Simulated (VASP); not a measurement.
Crystal: AlInSb2.

```
Sb In Al
1.0
     4.50617    0.00000    0.00000
     0.00000    4.50617    0.00000
     0.00000    0.00000    6.34882
Sb In Al
2 1 1
Cartesian
  2.2531 0.0000 4.8672
  0.0000 2.2531 1.4816
  2.2531 2.2531 3.1744
  0.0000 0.0000 0.0000
```

The cell comes from a database or a generator and needn't be the stable form of this composition.

- Program: VASP 6.6.1
- Task: relaxation of cell and atoms
- Functional: LAK
- Potentials or basis: VASP PAW PBE potentials, release 64 (Sb, In_d, Al)
- Cutoff: 600 eV
- k mesh: 6 × 6 × 4
- Occupations: gaussian, width 0.05 eV
- Spin: no spin polarisation

At the start: pressure 2.6 GPa; volume 32.23 Å³/atom.

Q: How do energy, volume and symmetry change on relaxing?

A: Over 9 steps the energy falls by 13.8 meV/atom and the volume is 33.96 Å³/atom (+5.4 %); space group P-4m2 (No. 115, to 0.05 Å).

Step by step:
| step | energy change (eV) | largest force (eV/Å) | pressure (GPa) | volume (Å³) |
| --- | --- | --- | --- | --- |
| 1 | 0.0000 | 0.1137 | 2.62 | 128.92 |
| 2 | -0.0453 | 0.0168 | -0.99 | 138.98 |
| 3 | -0.0548 | 0.0418 | -0.03 | 135.87 |
| 4 | -0.0548 | 0.0430 | 0.02 | 135.73 |
| 5 | -0.0551 | 0.0245 | 0.02 | 135.71 |
| 6 | -0.0552 | 0.0147 | 0.03 | 135.70 |
| 7 | -0.0553 | 0.0050 | 0.03 | 135.68 |
| 8 | -0.0553 | 0.0032 | 0.03 | 135.68 |
| 9 | -0.0554 | 0.0024 | -0.02 | 135.83 |

Final structure:
```xyz
4
Lattice="4.5756 0.0000 0.0000 0.0000 4.5756 0.0000 0.0000 0.0000 6.4876" Properties=species:S:1:pos:R:3 pbc="T T T"
Sb    2.2878    4.5756    4.9821
Sb    4.5756    2.2878    1.5055
In    2.2878    2.2878    3.2438
Al    0.0000    0.0000    0.0000
```

Caveat: the PAW data sets were made with another functional, which shifts forces and pressure a little.

Run time: the LAK cell relaxation behind this (4 atoms in its input) took 17 min of wall time on one MPI rank of Intel Xeon 6975P-C (Granite Rapids). Launch command: `mpirun -np 1 vasp_std > vasp.out`. The host was shared, so the time is rough.
